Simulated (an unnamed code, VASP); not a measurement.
# TaC: VASP beside the unnamed code, part 2 of 2

Wanted: the spread between two codes on one cell, functional and k mesh. The cell is taken from a series of runs on this material, whose earlier steps may have relaxed, scaled, displaced or heated it; both programs get it as it stands.

VASP 6.6.1 and the unnamed code.

So far: The starting structure; VASP: elastic constants, PBE.

## 3. The unnamed code: elastic constants, PBE

Level of this step: the unnamed code beside VASP: Kohn-Sham DFT, plane waves, PBE (unnamed code).

The unnamed code runs on its default PAW (the set named soft_2) files.

The same cell, functional, mesh and smearing now go to the unnamed code, which takes its cutoff from its data sets.

Input file input.yaml:

```yaml
crystal:
  lattice:
    - [0.0, 2.2381962654, 2.2381962654]
    - [2.2381962654, 0.0, 2.2381962654]
    - [2.2381962654, 2.2381962654, 0.0]
  atoms:
    - { symbol: Ta, position: [0.0, 0.0, 0.0] }
    - { symbol: C, position: [0.5, 0.5, 0.5] }
kpoints:
  mp_grid: { grid: [20, 20, 20] }
hamiltonian:
  xc: pbe
scf:
  occupations: { method: fermi_dirac, width: 0.15 }
output:
  forces: true
  stress: true
  eigenvalues: true
elastic:
  mode: relaxed_ion
  amplitude: 0.01
```

Command:

```console
> dft run input.yaml --threads 8 --pin off --max-ram 14336MiB --backend cpu --events-out ev --progress --plain --runs-dir out
```

Numbers of over 12 decimals in the logs are rounded to 6 here.

Output:

```text
band count auto-derived: 14 (N_el = 17.0; filled up to band 9; 13 by the electrons, moments and atoms)
Engine: dft, x86_64-unknown-linux-gnu
Pseudopotentials: kind: paw
Pseudopotential: Ta, paw, valence charge 13, recommended cutoff 420 eV (normal), Ta.paw
Pseudopotential: C, paw, valence charge 4, recommended cutoff 420 eV (normal), C.paw
Functional definition: PBE
  parameter kappa = 0.804
  parameter beta = 0.066725
  exchange = pbe_x(kappa = kappa, mu = beta*pi^2/3)
  correlation = pbe_c(beta = beta)
Crystal: 2 atoms, lattice volume = 22.425 Å³
Basis set: ecut = 420 eV, 411 PW (Γ), exchange–correlation on 48×48×48 points (8 copies of the dense FFT grid, shifted against one another)
Bands: 14, of which v1, the nominal top of the filled ones, is band 9 counted from 1 (8 counted from 0)
Symmetry: 48 space group operations
Space group: Fm-3m (ITA 225), of the structure as read, at distance tolerance 2.8e-5 Å
k-points: 256 of 8000
Non-local potential: Ta, projectors of the file, l = 0: 3, l = 1: 2, l = 2: 2, l = 3: 1
Non-local potential: C, projectors of the file, l = 0: 2, l = 1: 2, l = 2: 1
PAW form: soft (Blöchl's): semilocal exchange-correlation on the pseudo side does not see the compensation charge
PAW one-centre angular grid: Ta, 590 points (default); XC on 64 Gauss nodes
PAW one-centre angular grid: C, 110 points (default); XC on 64 Gauss nodes
Initial density: superposition of atomic densities (neutral atoms: chi_scale 0, normalization atom), corrected by the library's trained network
Initial wavefunctions: pseudopotential atomic-orbital guess
Functional: x = pbe(κ = 0.804, μ = 0.219515), c = pbe(β = 0.066725)
SCF iter   1: F=—  HF=-10184.409261 eV  |F-HF|=—  |Δ(HF+E_count)|=         —  Δρ=1.86e-3  dr2=5.73e-4  ethr=1.77e-3  ⟨swp⟩=5.2  Hψ=18459  notcnv=0
preconditioner: auto → none  [metal: Δε(μ)=0.015 eV  Ē_g=11.243 eV  σ=0.150 eV  W_gap=0.03  n_scr=8 (ndim 8)  ℏωp=23.5 eV  f_vac=0.000  D(μ)=0.63/eV (n_scr^D=0)  sad-step TF]
SCF iter   2: F=—  HF=-10184.409166 eV  |F-HF|=—  |Δ(HF+E_count)|=   9.49e-5  Δρ=1.33e-3  dr2=3.54e-4  ethr=3.37e-6  ⟨swp⟩=2.2  Hψ=6896  notcnv=0
SCF iter   3: F=—  HF=-10184.409193 eV  |F-HF|=—  |Δ(HF+E_count)|=   2.78e-5  Δρ=3.77e-4  dr2=1.41e-5  ethr=2.08e-6  ⟨swp⟩=2.1  Hψ=4566  notcnv=0
SCF iter   4: F=—  HF=-10184.409189 eV  |F-HF|=—  |Δ(HF+E_count)|=   4.51e-6  Δρ=9.44e-5  dr2=5.44e-7  ethr=8.27e-8  ⟨swp⟩=2.3  Hψ=5674  notcnv=0
SCF iter   5: F=—  HF=-10184.409189 eV  |F-HF|=—  |Δ(HF+E_count)|=   2.45e-7  Δρ=1.68e-5  dr2=2.00e-8  ethr=3.20e-9  ⟨swp⟩=2.2  Hψ=5771  notcnv=0
SCF iter   6: F=—  HF=-10184.409189 eV  |F-HF|=—  |Δ(HF+E_count)|=   7.36e-9  Δρ=7.05e-7  dr2=8.45e-11  ethr=1.18e-10  ⟨swp⟩=2.7  Hψ=5963  notcnv=0
SCF iter   7: F=—  HF=-10184.409189 eV  |F-HF|=—  |Δ(HF+E_count)|=  2.91e-11  Δρ=1.16e-7  dr2=1.49e-12  ethr=4.97e-13 (applied; sched 1.00e-12)  ⟨swp⟩=2.2  Hψ=4635  notcnv=0
SCF iter   8: F=-10184.409189 eV  HF=-10184.409189 eV  |F-HF|=0.00e0  |Δ(HF+E_count)|=  9.09e-12  Δρ=2.34e-8  dr2=6.34e-14  ethr=1.00e-12  ⟨swp⟩=4.2  Hψ=11159  notcnv=0
SCF 1 converged in 8 iterations: F = -10184.409189 eV  dr2 = 6.34e-14
  greatest PAW one-centre occupation: 0.999 electrons in one spin orbital (limit 2), on the Ta atom at site 0 (counted from 0), in its partial waves of l = 0
Crystal: 2 atoms, lattice volume = 21.976 Å³
Symmetry: 16 space group operations
k-points: 641 of 8000
Initial density: handed on by an earlier stage of this run
Initial wavefunctions: those handed on with the density
iter 1 solved again at ethr=4.70e-5 eV; its pass at ethr=3.10e-3 eV (dr2=7.98e-3 eV) is discarded
SCF iter   1: F=—  HF=-10184.390045 eV  |F-HF|=—  |Δ(HF+E_count)|=         —  Δρ=6.13e-3  dr2=7.90e-3  ethr=4.70e-5  ⟨swp⟩=1.0  Hψ=55900  notcnv=0
preconditioner: auto → none  [metal: Δε(μ)=0.004 eV  Ē_g=11.453 eV  σ=0.150 eV  W_gap=0.01  n_scr=8 (ndim 8)  ℏωp=23.8 eV  f_vac=0.000  D(μ)=0.62/eV (n_scr^D=0)]
[...]
SCF 5 converged in 4 iterations: F = -10184.403950 eV  dr2 = 3.67e-14
Crystal: 2 atoms, lattice volume = 22.422 Å³
Basis set: ecut = 420 eV, 435 PW (Γ), exchange–correlation on 48×48×48 points (8 copies of the dense FFT grid, shifted against one another)
Symmetry: 8 space group operations
k-points: 1166 of 8000
[...]
preconditioner: auto → none  [metal: Δε(μ)=0.012 eV  Ē_g=11.234 eV  σ=0.150 eV  W_gap=0.02  n_scr=8 (ndim 8)  ℏωp=23.5 eV  f_vac=0.000  D(μ)=0.64/eV (n_scr^D=0)]
[...]
SCF 6 converged in 6 iterations: F = -10184.404198 eV  dr2 = 4.42e-14
[...]
preconditioner: auto → none  [metal: Δε(μ)=0.014 eV  Ē_g=11.234 eV  σ=0.150 eV  W_gap=0.02  n_scr=8 (ndim 8)  ℏωp=23.5 eV  f_vac=0.000  D(μ)=0.64/eV (n_scr^D=0)]
[...]
SCF iter   6: F=—  HF=-10184.404198 eV  |F-HF|=—  |Δ(HF+E_count)|=  1.82e-12  Δρ=3.01e-8  dr2=1.52e-13  ethr=2.64e-14 (applied; sched 1.00e-12)  ⟨swp⟩=2.0  Hψ=24344  notcnv=0
SCF iter   7: F=-10184.404198 eV  HF=-10184.404198 eV  |F-HF|=1.82e-12  |Δ(HF+E_count)|=  1.82e-12  Δρ=4.18e-9  dr2=3.45e-15  ethr=1.00e-12  ⟨swp⟩=4.0  Hψ=50204  notcnv=0
SCF 7 converged in 7 iterations: F = -10184.404198 eV  dr2 = 3.45e-15
Crystal: 2 atoms, lattice volume = 22.424 Å³
SCF iter   1: F=—  HF=-10184.407933 eV  |F-HF|=—  |Δ(HF+E_count)|=         —  Δρ=7.52e-5  dr2=2.62e-8  ethr=1.00e-12  ⟨swp⟩=9.7  Hψ=121565  notcnv=0
preconditioner: auto → none  [metal: Δε(μ)=0.004 eV  Ē_g=11.236 eV  σ=0.150 eV  W_gap=0.01  n_scr=8 (ndim 8)  ℏωp=23.5 eV  f_vac=0.000  D(μ)=0.63/eV (n_scr^D=0)]
SCF iter   2: F=—  HF=-10184.407935 eV  |F-HF|=—  |Δ(HF+E_count)|=   2.23e-6  Δρ=3.76e-5  dr2=6.54e-9  ethr=1.00e-12  ⟨swp⟩=2.2  Hψ=33886  notcnv=0
SCF iter   3: F=—  HF=-10184.407936 eV  |F-HF|=—  |Δ(HF+E_count)|=   7.44e-7  Δρ=5.57e-8  dr2=2.61e-13  ethr=1.00e-12  ⟨swp⟩=2.1  Hψ=24539  notcnv=0
SCF iter   4: F=-10184.407936 eV  HF=-10184.407936 eV  |F-HF|=0.00e0  |Δ(HF+E_count)|=    0.00e0  Δρ=1.21e-8  dr2=1.32e-14  ethr=1.00e-12  ⟨swp⟩=4.0  Hψ=51272  notcnv=0
SCF 8 converged in 4 iterations: F = -10184.407936 eV  dr2 = 1.32e-14
SCF iter   1: F=—  HF=-10184.407933 eV  |F-HF|=—  |Δ(HF+E_count)|=         —  Δρ=7.52e-5  dr2=2.62e-8  ethr=1.00e-12  ⟨swp⟩=10.2  Hψ=128741  notcnv=0
SCF iter   2: F=—  HF=-10184.407935 eV  |F-HF|=—  |Δ(HF+E_count)|=   2.23e-6  Δρ=3.76e-5  dr2=6.54e-9  ethr=1.00e-12  ⟨swp⟩=2.2  Hψ=33718  notcnv=0
SCF iter   3: F=—  HF=-10184.407936 eV  |F-HF|=—  |Δ(HF+E_count)|=   7.44e-7  Δρ=5.56e-8  dr2=2.61e-13  ethr=1.00e-12  ⟨swp⟩=2.1  Hψ=24549  notcnv=0
SCF iter   4: F=-10184.407936 eV  HF=-10184.407936 eV  |F-HF|=1.27e-11  |Δ(HF+E_count)|=  3.64e-12  Δρ=1.21e-8  dr2=1.32e-14  ethr=1.00e-12  ⟨swp⟩=4.0  Hψ=51244  notcnv=0
SCF 9 converged in 4 iterations: F = -10184.407936 eV  dr2 = 1.32e-14
SCF converged after 8 iterations
Free energy (F): -10184.409189 eV
Harris-Foulkes:  -10184.409189 eV  (|F-HF|=0.00e0)
Internal energy: -10184.362046 eV  (E = F + TS)
E sigma→0 (E₀):  -10184.385618 eV
Entropy (-TS):   -0.047142 eV (-23.571 meV/atom)
Fermi energy:    19.719620 eV
--- Per-component energies (eV) ---
  E_band       = -69.157749
  E_kinetic    = 456.181471
  E_local      = -561.388727  (includes V_loc(G=0)·N_el)
  E_nonlocal   = 40.799885
  E_hartree    = 190.267711
  E_xc         = -267.878733
  E_vxc        = -265.451386  (∫ρ·V_xc dr)
  E_paw        = -8495.817731  (= ΣΔE_a)
  E_vpaw       = -119.834578  (= ΣTr[D̂ρ^β])
  E_aug_tail   = 0.000165  (compensation charges beyond the density's cutoff)
  E_ewald      = -1546.526087
  E_smearing   = -0.047142  (= −TS)
  E_closure    = 0.000000  (closes the sum)
  Σ components = -10184.409189   (vs F -10184.409189, Δ=0.00e0)
--- Forces (eV/Å), atoms counted from 1 ---
  atom   1  Ta    -0.00000000    -0.00000000    -0.00000000
  atom   2  C      0.00000000    -0.00000000     0.00000000
  max |Σ_I F_I| component: 1.07e-29 eV/Å
--- Stress (GPa, compression-positive) ---
        0.001513       0.000000       0.000000
       -0.000000       0.001513       0.000000
        0.000000       0.000000       0.001513
  P = ⅓ Tr σ = 0.0015 GPa (0.015 kbar)
--- Band table (eV; the first three rows and the last of 256) ---
  k-point 0: bands = [... 5 lower, 18.4145, 18.4145, 18.4145, 19.2319, 19.2319, 19.2319, 20.3678, 20.3678, ... 1 higher]
  k-point 1: bands = [... 5 lower, 17.9895, 18.2693, 18.2693, 18.9312, 18.9312, 19.5019, 20.9504, 20.9504, ... 1 higher]
  k-point 2: bands = [... 5 lower, 17.2149, 17.6537, 17.6537, 18.9475, 18.9475, 19.8567, 21.9580, 21.9580, ... 1 higher]
  k-point 255: bands = [... 5 lower, 14.4844, 14.7572, 14.7572, 21.3034, 21.3034, 23.7504, 24.5888, 25.9506, ... 1 higher]
--- Elastic constants: 2 strain directions × 4 members + reference (group order 48) ---
  dense FFT box of the reference and of every strained cell: 24×24×24
  strains applied: 11, 23; error gains: componentwise 1.00 (the most a stress slope's error grows in a printed constant), spectral 1.73 (1 for all six strains in a standard setting)
  C = ∂σ_k/∂η_j (tension-positive GPa; Voigt order 11 22 33 23 13 12):
       718.542    125.675    125.675     -0.000      0.000     -0.000
       125.675    718.542    125.675     -0.000     -0.000     -0.000
       125.675    125.675    718.542      0.000     -0.000     -0.000
         0.000     -0.000     -0.000    177.940      0.000     -0.000
         0.000     -0.000      0.000     -0.000    177.940      0.000
         0.000     -0.000      0.000      0.000     -0.000    177.940
  reference stress σ⁰ (GPa):     -0.002     -0.002     -0.002     -0.000     -0.000      0.000
  C* (energy form; C + prestress term) asymmetry max|C*_kj − C*_jk| = 7.105e-14 GPa — a small one proves nothing (zero by symmetry where the batch's group is 432, −43m or m−3m); a large one is finite-difference/SCF noise where every solve meets its electron count
  moduli (Voigt/Reuss/Hill, GPa): K = 323.30/323.30/323.30   G = 225.34/211.81/218.57   E = 535.12   ν = 0.224
  mechanically stable: yes (min eigenvalue of sym C = 177.94 GPa)
  strain η (Voigt 11):  stress-route row diagonal C_11 = 718.54 GPa, energy-path curvature d²(F+E_count+ΔE)/dδ²/Ω₀ = 718.57 GPa
    cells at ±δ against ±2δ: C11 719.74 and 723.32 GPa, apart by 0.50 % of the column's largest entry
         δ    σ_11 (GPa)             F (eV)   n_scf  n_hpsi   n_pw
    -2.000e-2     -16.0953      -10184.3874742       8  160644    444   relax 0 steps, max|allowed force component| 8.87e-31 eV/Å
    -1.000e-2      -7.6051      -10184.4039498       4  138733    448   relax 0 steps, max|allowed force component| 5.92e-31 eV/Å
     1.000e-2       6.7896      -10184.4043493       5  167545    459   relax 0 steps, max|allowed force component| 5.92e-30 eV/Å
     2.000e-2      12.8374      -10184.3905267       7  147466    460   relax 0 steps, max|allowed force component| 3.94e-31 eV/Å
  strain η (Voigt 23):  stress-route row diagonal C_44 = 177.94 GPa, energy-path curvature d²(F+E_count+ΔE)/dδ²/Ω₀ = 177.95 GPa
    cells at ±δ against ±2δ: C44 177.92 and 177.85 GPa, apart by 0.04 % of the column's largest entry
         δ    σ_23 (GPa)             F (eV)   n_scf  n_hpsi   n_pw
    -2.000e-2      -3.5569      -10184.4041981       6  272714    450   relax 0 steps, max|allowed force component| 3.85e-30 eV/Å
    -1.000e-2      -1.7792      -10184.4079356       4  252468    451   relax 0 steps, max|allowed force component| 7.89e-30 eV/Å
     1.000e-2       1.7792      -10184.4079356       4  245456    451   relax 0 steps, max|allowed force component| 9.37e-30 eV/Å
     2.000e-2       3.5569      -10184.4041981       7  258747    450   relax 0 steps, max|allowed force component| 3.94e-30 eV/Å
```

Elapsed: 7.5 s, on 8 threads of AMD EPYC 9R45 (Zen 5), shared host; peak memory 0.69 GiB.

## 4. Side by side

Known differences besides the potentials themselves: the data sets hold 17 valence electrons in the unnamed code (on its default PAW (the set named soft_2) files) and 15 in VASP; the cutoff is 420 eV in the unnamed code and 600 eV in VASP; VASP takes each elastic constant from one size of strain, the unnamed code from those that its log lists. Total energies have different zeros and are not compared.

Both answers:

```
 quantity  unnamed  VASP  difference
C11 (GPa)   718.5  724.5     -0.82 %
C22 (GPa)   718.5  724.5     -0.82 %
C33 (GPa)   718.5  724.5     -0.82 %
C12 (GPa)   125.7  126.6     -0.73 %
C13 (GPa)   125.7  126.6     -0.73 %
C23 (GPa)   125.7  126.6     -0.73 %
C44 (GPa)   177.9  177.2     +0.41 %
C55 (GPa)   177.9  177.2     +0.41 %
C66 (GPa)   177.9  177.2     +0.41 %
```

## 5. Results

```
difference in C11 (elastic constants, PBE) : -0.82 %
```

The difference in C11 is -0.82 % (elastic constants, PBE), within the 5 % picked in this series as the mark of a large difference. The data sets hold unlike numbers of valence electrons (17 in the unnamed code and 15 in VASP), so part of the differences may come from the potentials. Such differences can come from data sets, numerical settings and the points named under the comparisons, not from the functional's error against experiment.

[Lines on the potential files, build, host, timing and source positions are cut from VASP's logs without a mark.]

[Logs are printed without paths, hosts, clocks, repeated set-up lines and the standing remarks that a program may print on its own settings, such as how far it seeks lower states.]

[Hosts, paths, dates, database ids (printed as entryN), source tags and the programs' standing remarks are cut or masked in the printed files.]

[VASP runs that did not converge can be left out without a line of their own.]
